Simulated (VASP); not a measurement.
Wanted: the native input for a VASP 6.6.1 run.

| Property | Result |
| --- | --- |
| Task | single point |
| Functional | PBE |
| Potentials or basis | VASP PAW PBE potentials, release 64 (Ti_sv, Rh_pv) |
| Cutoff | 520 eV |
| k mesh | 4 × 4 × 4 |
| Occupations | gaussian, width 0.1 eV |
| Spin | no spin polarisation |
| Dipole correction | no |
| Further INCAR settings | ALGO = Normal; EDIFF = 1e-07; NBANDS = 36 |

The structure of TiRh3 lies in POSCAR:

```
TiRh3
1.0
    3.8259703100      0.0000000000      0.0000000000
    0.0000000000      3.8259703100      0.0000000000
    0.0000000000      0.0000000000      3.8259703100
Ti Rh
1 3
Direct
    0.0000000000      0.0000000000      0.0000000000
    0.5000000000      0.5000000000      0.0000000000
    0.5000000000      0.0000000000      0.5000000000
    0.0000000000      0.5000000000      0.5000000000
```

The cell comes from a database or a generator and needn't be the stable form of this composition.

One way to write it, as run:

INCAR

```
SYSTEM = TiRh3
PREC = Accurate ; ENCUT = 520
EDIFF = 1E-7 ; ISMEAR = 0
SIGMA = 0.1 ; LREAL = .FALSE.
LASPH = .TRUE. ; NELM = 80
ALGO = Normal ; ISIF = 2
LWAVE = .FALSE. ; LCHARG = .FALSE.
GGA = PE ; NBANDS = 36
```

KPOINTS

```
Automatic mesh
0
G
  4 4 4
  0 0 0
```

Potentials or basis: VASP PAW PBE potentials, release 64 (Ti_sv, Rh_pv).

Command:

```console
$ cat potpaw_PBE.64/Ti_sv/POTCAR potpaw_PBE.64/Rh_pv/POTCAR > POTCAR
$ mpirun -np 1 vasp_std > vasp.out
```

Results of the run:

* Pressure: 4.0 GPa
* Band gap on the k mesh: none (metal or under the smearing width)

Caveat: the k mesh is coarse (spacing up to 0.41 Å⁻¹), so the values aren't converged.

It took 15 s on 1 thread of Intel(R) Xeon(R) Platinum 8559C (Emerald Rapids), with other jobs on the host, peak memory 0.16 GiB.
